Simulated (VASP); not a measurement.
# Ti3GeC2 (P6_3/mmc) in VASP: single point with PBEsol

Aim: the single point of Ti3GeC2 with PBEsol.

Program: VASP 6.6.1. These are calculated values, not measurements. Logs are shortened: lines on timing, memory, paths and dates and some standing lists are left out, and cuts for length are marked.

## (1) The cell of the first run

It takes space group P6_3/mmc (No. 194, hexagonal). Conventional cell: a = 3.064 Å, b = 3.064 Å, c = 17.717 Å, α = 90.00°, β = 90.00°, γ = 120.00°. Within 2.8 Å of Ti (site symmetry 3m) lie 3 C at 2.07 Å and 3 Ge at 2.73 Å. Ti (site symmetry -3m) has 6 C at 2.18 Å and 12 Ti at 2.94 to 3.06 Å within 3.1 Å. Within 3.7 Å of Ge (site symmetry -6m2) lie 6 Ti at 2.73 Å and 6 Ge at 3.06 Å and 6 C at 3.62 Å. Within 2.7 Å of C (site symmetry 3m) lie 6 Ti at 2.07 to 2.18 Å.

## (2) Single point, PBEsol

INCAR reads:

```
SYSTEM = Ti3GeC2
PREC = Accurate
ENCUT = 600
EDIFF = 1E-6
ISMEAR = 0
SIGMA = 0.1
LREAL = .False.
LASPH = .True.
NELM = 120
ALGO = Normal
ISIF = 2
LWAVE = .False.
LCHARG = .False.
GGA = PS
NBANDS = 70
GGA_COMPAT = .False.
```

KPOINTS reads:

```
regular mesh
0
Gamma
  18 18 4
  0 0 0
```

POSCAR reads:

```
Ti3GeC2
1.0
    3.0639919566      0.0000000000      0.0000000000
   -1.5319959783      2.6534948714      0.0000000000
    0.0000000000      0.0000000000     17.7165838651
Ti Ge C
6 2 4
Direct
    0.6666666667      0.3333333333      0.8674447021
    0.3333333333      0.6666666667      0.1325552979
    0.3333333333      0.6666666667      0.3674447021
    0.6666666667      0.3333333333      0.6325552979
    0.0000000000      0.0000000000      0.0000000000
    0.0000000000      0.0000000000      0.5000000000
    0.0000000000      0.0000000000      0.7500000000
    0.0000000000      0.0000000000      0.2500000000
    0.6666666667      0.3333333333      0.4284447300
    0.3333333333      0.6666666667      0.5715552700
    0.3333333333      0.6666666667      0.9284447300
    0.6666666667      0.3333333333      0.0715552700
```

Potentials or basis: VASP PAW PBE potentials, release 64 (Ti_sv, Ge_d, C).

Command:

```console
$ cat potpaw_PBE.64/Ti_sv/POTCAR potpaw_PBE.64/Ge_d/POTCAR potpaw_PBE.64/C/POTCAR > POTCAR
$ mpirun -np 1 vasp_std > vasp.out
```

OUTCAR:

```text
SYSTEM = Ti3GeC2
   PREC = Accurate
   ENCUT = 600
   EDIFF = 1E-6
   ISMEAR = 0
   LREAL = .False.
   LASPH = .True.
   NELM = 120
   ISIF = 2
   GGA = PS

 ion  position               nearest neighbor table
   1  0.667  0.333  0.867-  11 2.07  11 2.07  11 2.07   7 2.73   7 2.73   7 2.73
   2  0.333  0.667  0.133-  12 2.07  12 2.07  12 2.07   8 2.73   8 2.73   8 2.73
   3  0.333  0.667  0.367-   9 2.07   9 2.07   9 2.07   8 2.73   8 2.73   8 2.73
   4  0.667  0.333  0.633-  10 2.07  10 2.07  10 2.07   7 2.73   7 2.73   7 2.73
   5  0.000  0.000  0.000-  11 2.18  12 2.18  11 2.18  12 2.18  12 2.18  11 2.18
   6  0.000  0.000  0.500-   9 2.18  10 2.18  10 2.18   9 2.18   9 2.18  10 2.18
   7  0.000  0.000  0.750-   1 2.73   4 2.73   1 2.73   4 2.73   1 2.73   4 2.73
   8  0.000  0.000  0.250-   2 2.73   3 2.73   2 2.73   3 2.73   2 2.73   3 2.73
   9  0.667  0.333  0.428-   3 2.07   3 2.07   3 2.07   6 2.18   6 2.18   6 2.18
  10  0.333  0.667  0.572-   4 2.07   4 2.07   4 2.07   6 2.18   6 2.18   6 2.18
  11  0.333  0.667  0.928-   1 2.07   1 2.07   1 2.07   5 2.18   5 2.18   5 2.18
  12  0.667  0.333  0.072-   2 2.07   2 2.07   2 2.07   5 2.18   5 2.18   5 2.18

  LATTYP: Found a hexagonal cell.
 ALAT       =     3.0639919566
 C/A-ratio  =     5.7821900697

  Lattice vectors:

 A1 = (   3.0639919566,   0.0000000000,   0.0000000000)
 A2 = (  -1.5319959783,   2.6534948714,   0.0000000000)
 A3 = (   0.0000000000,   0.0000000000,  17.7165838651)

Analysis of symmetry for initial positions (statically):
=====================================================================
 Subroutine PRICEL returns:
 Original cell was already a primitive cell.

 Routine SETGRP: Setting up the symmetry group for a
 hexagonal supercell.

 Subroutine GETGRP returns: Found 24 space group operations
 (whereof 12 operations were pure point group operations)
 out of a pool of 24 trial point group operations.

The static configuration has the point symmetry D_3d.
 The point group associated with its full space group is D_6h.

Analysis of symmetry for dynamics (positions and initial velocities):
=====================================================================
 Subroutine PRICEL returns:
 Original cell was already a primitive cell.

 Routine SETGRP: Setting up the symmetry group for a
 hexagonal supercell.

 Subroutine GETGRP returns: Found 24 space group operations
 (whereof 12 operations were pure point group operations)
 out of a pool of 24 trial point group operations.

The dynamic configuration has the point symmetry D_3d.
 The point group associated with its full space group is D_6h.

 Subroutine INISYM returns: Found 24 space group operations
 (whereof 12 operations are pure point group operations),
 and found     1 'primitive' translations

----------------------------------------------------------------------------------------

                                     Primitive cell

  volume of cell :     144.0409

  direct lattice vectors                    reciprocal lattice vectors
     3.063991957  0.000000000  0.000000000     0.326371614  0.188430739  0.000000000
    -1.531995978  2.653494871  0.000000000     0.000000000  0.376861478  0.000000000
     0.000000000  0.000000000 17.716583865     0.000000000  0.000000000  0.056444290

  length of vectors
     3.063991957  3.063991957 17.716583865     0.376861478  0.376861478  0.056444290

  position of ions in fractional coordinates (direct lattice)
     0.666666667  0.333333333  0.867444702
     0.333333333  0.666666667  0.132555298
     0.333333333  0.666666667  0.367444702
     0.666666667  0.333333333  0.632555298
     0.000000000  0.000000000  0.000000000
     0.000000000  0.000000000  0.500000000
     0.000000000  0.000000000  0.750000000
     0.000000000  0.000000000  0.250000000
     0.666666667  0.333333333  0.428444730
     0.333333333  0.666666667  0.571555270
     0.333333333  0.666666667  0.928444730
     0.666666667  0.333333333  0.071555270

  ion indices of the primitive-cell ions
   primitive index   ion index
                 1           1
                 2           2
                 3           3
                 4           4
                 5           5
                 6           6
                 7           7
                 8           8
                 9           9
                10          10
                11          11
                12          12

----------------------------------------------------------------------------------------

 KPOINTS: regular mesh

Automatic generation of k-mesh.
 Grid dimensions read from file:
 generate k-points for:   18   18    4

 Generating k-lattice:

  Cartesian coordinates                     Fractional coordinates (reciprocal lattice)
     0.018131756  0.010468374  0.000000000     0.055555556  0.000000000  0.000000000
     0.000000000  0.020936749  0.000000000     0.000000000  0.055555556  0.000000000
     0.000000000  0.000000000  0.014111073     0.000000000  0.000000000  0.250000000

  Length of vectors
     0.020936749  0.020936749  0.014111073

  Shift w.r.t. Gamma in fractional coordinates (k-lattice)
     0.000000000  0.000000000  0.000000000

 Subroutine IBZKPT returns following result:
 ===========================================

 Found    111 irreducible k-points:

 Following reciprocal coordinates:
            Coordinates               Weight
  0.000000  0.000000  0.000000      1.000000
  0.055556  0.000000  0.000000      6.000000
  0.111111  0.000000  0.000000      6.000000
  0.166667 -0.000000  0.000000      6.000000
  0.222222  0.000000  0.000000      6.000000
  0.277778  0.000000  0.000000      6.000000
[... 16 lines left out ...]
  0.333333  0.111111  0.000000     12.000000
  0.388889  0.111111  0.000000     12.000000
 [... further k-points ...]
   k-points           NKPTS =    111   k-points in BZ     NKDIM =    111   number of bands    NBANDS=     70
   number of dos      NEDOS =    301   number of ions     NIONS =     12
   total plane-waves  NPLWV =  82944
   dimension x,y,z NGX =    24 NGY =   24 NGZ =  144
   dimension x,y,z NGXF=    48 NGYF=   48 NGZF=  288
   ions per type =               6   2   4
   NGX,Y,Z   is equivalent  to a cutoff of  13.02, 13.02, 13.51 a.u.
   NGXF,Y,Z  is equivalent  to a cutoff of  26.04, 26.04, 27.02 a.u.
 SYSTEM =  Ti3GeC2
   PREC   = accura    normal or accurate (medium, high low for compatibility)
   ISTART =      0    job   : 0-new  1-cont  2-samecut
   ICHARG =      2    charge: 1-file 2-atom 10-const
   ISPIN  =      1    spin polarized calculation?
   LNONCOLLINEAR =      F non collinear calculations
   LSORBIT =      F    spin-orbit coupling
   LASPH  =      T    aspherical Exc in radial PAW
   ENCUT  =  600.0 eV  44.10 Ry    6.64 a.u.   6.12  6.12 35.38*2*pi/ulx,y,z
   NELM   =    120;   NELMIN=  2; NELMDL= -5     # of ELM steps
   EDIFF  = 0.1E-05   stopping-criterion for ELM
   LREAL  =      F    real-space projection
[... 7 lines left out ...]
   TEBEG  =    0.0;   TEEND  =   0.0 temperature during run
   PSTRESS=    0.0 pullay stress
   NELECT =     116.0000    total number of electrons
   NUPDOWN=      -1.0000    fix difference up-down
   EMIN   =  10.00;   EMAX   =-10.00  energy-range for DOS
   EFERMI =   0.00;   METHOD = LEGACY
   ISMEAR =     0;   SIGMA  =   0.10  broadening in eV -4-tet -1-fermi 0-gaus
   EFERMI_NEDOS =   21; number of points for ismear=-14 and -15
   IALGO  =     38    algorithm
   IMIX   =      4    mixing-type and parameters
     AMIX     =   0.40;   BMIX     =  1.00
     AMIX_MAG =   1.60;   BMIX_MAG =  1.00
  volume/ion in A,a.u.               =      12.00        81.00
  Fermi-wavevector in a.u.,A,eV,Ry     =   1.523113  2.878267 31.563803  2.319874
  Thomas-Fermi vector in A             =   2.631601
   LORBIT       =      0    0 simple, 1 ext, 2 COOP (PROOUT), +10 PAW based schemes
   GGA     = PS    functional components
   LHFCALC =     F    Hartree Fock is set to
   AEXX    =    0.0000 exact exchange contribution
   IVDW    =     0    specifies the selected vdW correction
   LEPSILON=     F    determine dielectric tensor
   LRPA    =     F    only Hartree local field effects (RPA)
 non-spin polarized calculation
 Gauss-broadening in eV      SIGMA  =   0.10
  energy-cutoff  :      600.00
  volume of cell :      144.04
 maximum number of plane-waves:      4872
   NGX = 13   NGY = 13   NGZ = 71

 number of electron     115.9999984 magnetization

 Free energy of the ion-electron system (eV)
  ---------------------------------------------------
  ext. energy  EPLUGINS =         0.00000000
  ---------------------------------------------------
  free energy    TOTEN  =      -109.69397464 eV

  energy without entropy =     -109.67489744  energy(sigma->0) =     -109.68443604

 E-fermi :   9.3168     XC(G=0): -12.5582

 val. band max:        9.3133608166   @ k =   0.2778   0.2778   0.5000
 cond. band min:       9.3241843891   @ k =   0.1667  -0.0000   0.2500
 fundamental gap:      0.0108235725
 Fermi energy:         9.3167922611

 k-point     1 :       0.0000    0.0000    0.0000
  band No.  band energies     occupation
      1     -47.2511      2.00000
      2     -47.2508      2.00000
      3     -47.2363      2.00000
      4     -47.2360      2.00000
      5     -47.1115      2.00000
      6     -47.1115      2.00000
[... 62 lines left out ...]
     69      11.8519      0.00000
     70      11.8833      0.00000

 k-point     2 :       0.0556    0.0000    0.0000
  band No.  band energies     occupation
      1     -47.2493      2.00000
      2     -47.2490      2.00000
      3     -47.2348      2.00000
      4     -47.2345      2.00000
      5     -47.1104      2.00000
      6     -47.1103      2.00000
[... 1598 lines left out ...]
 k-point    24 :       0.3889    0.1111    0.0000
  band No.  band energies     occupation
      1     -47.1885      2.00000
      2     -47.1883      2.00000
      3     -47.1867      2.00000
      4     -47.1865      2.00000
      5     -47.0747      2.00000
      6     -47.0747      2.00000
[... 62 lines left out ...]
     69      12.1084      0.00000
     70      12.1667      0.00000

 [... further k-points ...]
[... 5 lines left out ...]
  --------------------------------------------------------------------------------------
  -------------------------------------------------------------------------------------
  Total        0.1345925      0.1345925      0.1246818      0.0000000      0.0000000      0.0000000
  in kB        1.4970816      1.4970816      1.3868441      0.0000000      0.0000000      0.0000000
  external PRESSURE =       1.4603357 kB  Pullay stress =       0.0000000 kB

 VOLUME and BASIS-vectors are now :
 -----------------------------------------------------------------------------
  energy-cutoff  :      600.00
  volume of cell :      144.04
      direct lattice vectors                 reciprocal lattice vectors
     3.063991957  0.000000000  0.000000000     0.326371614  0.188430739  0.000000000
    -1.531995978  2.653494871  0.000000000     0.000000000  0.376861478  0.000000000
     0.000000000  0.000000000 17.716583865     0.000000000  0.000000000  0.056444290

 POSITION                                       TOTAL-FORCE (eV/Angst)
 -----------------------------------------------------------------------------------
      1.53200      0.88450     15.36816         0.000000      0.000000     -0.015367
     -0.00000      1.76900      2.34843         0.000000     -0.000000      0.015367
     -0.00000      1.76900      6.50986        -0.000000     -0.000000     -0.015367
      1.53200      0.88450     11.20672        -0.000000      0.000000      0.015367
      0.00000      0.00000      0.00000         0.000000     -0.000000     -0.000000
      0.00000      0.00000      8.85829         0.000000     -0.000000     -0.000000
      0.00000      0.00000     13.28744         0.000000      0.000000     -0.000000
      0.00000      0.00000      4.42915         0.000000      0.000000     -0.000000
      1.53200      0.88450      7.59058         0.000000     -0.000000      0.001551
     -0.00000      1.76900     10.12601        -0.000000      0.000000     -0.001551
     -0.00000      1.76900     16.44887        -0.000000     -0.000000      0.001551
      1.53200      0.88450      1.26771         0.000000      0.000000     -0.001551
 -----------------------------------------------------------------------------------
    total drift:                                0.000000      0.000000      0.000000

  FREE ENERGIE OF THE ION-ELECTRON SYSTEM (eV)
  ---------------------------------------------------
  free  energy   TOTEN  =      -109.6939746377 eV

  energy  without entropy=     -109.6748974364  energy(sigma->0) =     -109.68443604
```

Wall time 23 min (1 thread of Intel Xeon Platinum 8488C (Sapphire Rapids), shared host); peak memory 1 GiB.

What came out:

```yaml
Free_energy: -109.6940 eV
Pressure: 0.1 GPa
Largest_force: 0.015 eV/Å
Band_gap_on_the_k_mesh: zero (bands 58 and 59 overlap by 1.20 eV)
```

Forces on the atoms (eV/Å):
```
Ti   0.000  0.000 -0.015
Ti   0.000  0.000  0.015
Ti   0.000  0.000 -0.015
Ti   0.000  0.000  0.015
Ti   0.000  0.000  0.000
Ti   0.000  0.000  0.000
Ge   0.000  0.000  0.000
Ge   0.000  0.000  0.000
C    0.000  0.000  0.002
C    0.000  0.000 -0.002
C    0.000  0.000  0.002
C    0.000  0.000 -0.002
```

Levels at points of the mesh, in eV from the Fermi level:
```tsv
k point	band 54	band 55	band 56	band 57	band 58	band 59	band 60	band 61	band 62	band 63
(0.00, 0.00, 0.00)	-1.49	0.36	0.42	0.42	0.44	0.44	0.53	1.36	1.36	1.44
(0.50, 0.00, 0.00)	-2.11	-1.94	-1.87	-1.83	-1.76	1.35	1.40	1.50	1.87	1.93
(0.00, 0.00, 0.50)	-1.79	0.43	0.43	0.43	0.43	0.45	0.45	1.42	1.42	1.42
(0.50, 0.00, 0.50)	-2.16	-1.91	-1.91	-1.79	-1.79	1.43	1.43	1.55	1.55	2.08
```

Caveat: the PAW data sets were made with another functional, which shifts forces and pressure a little.
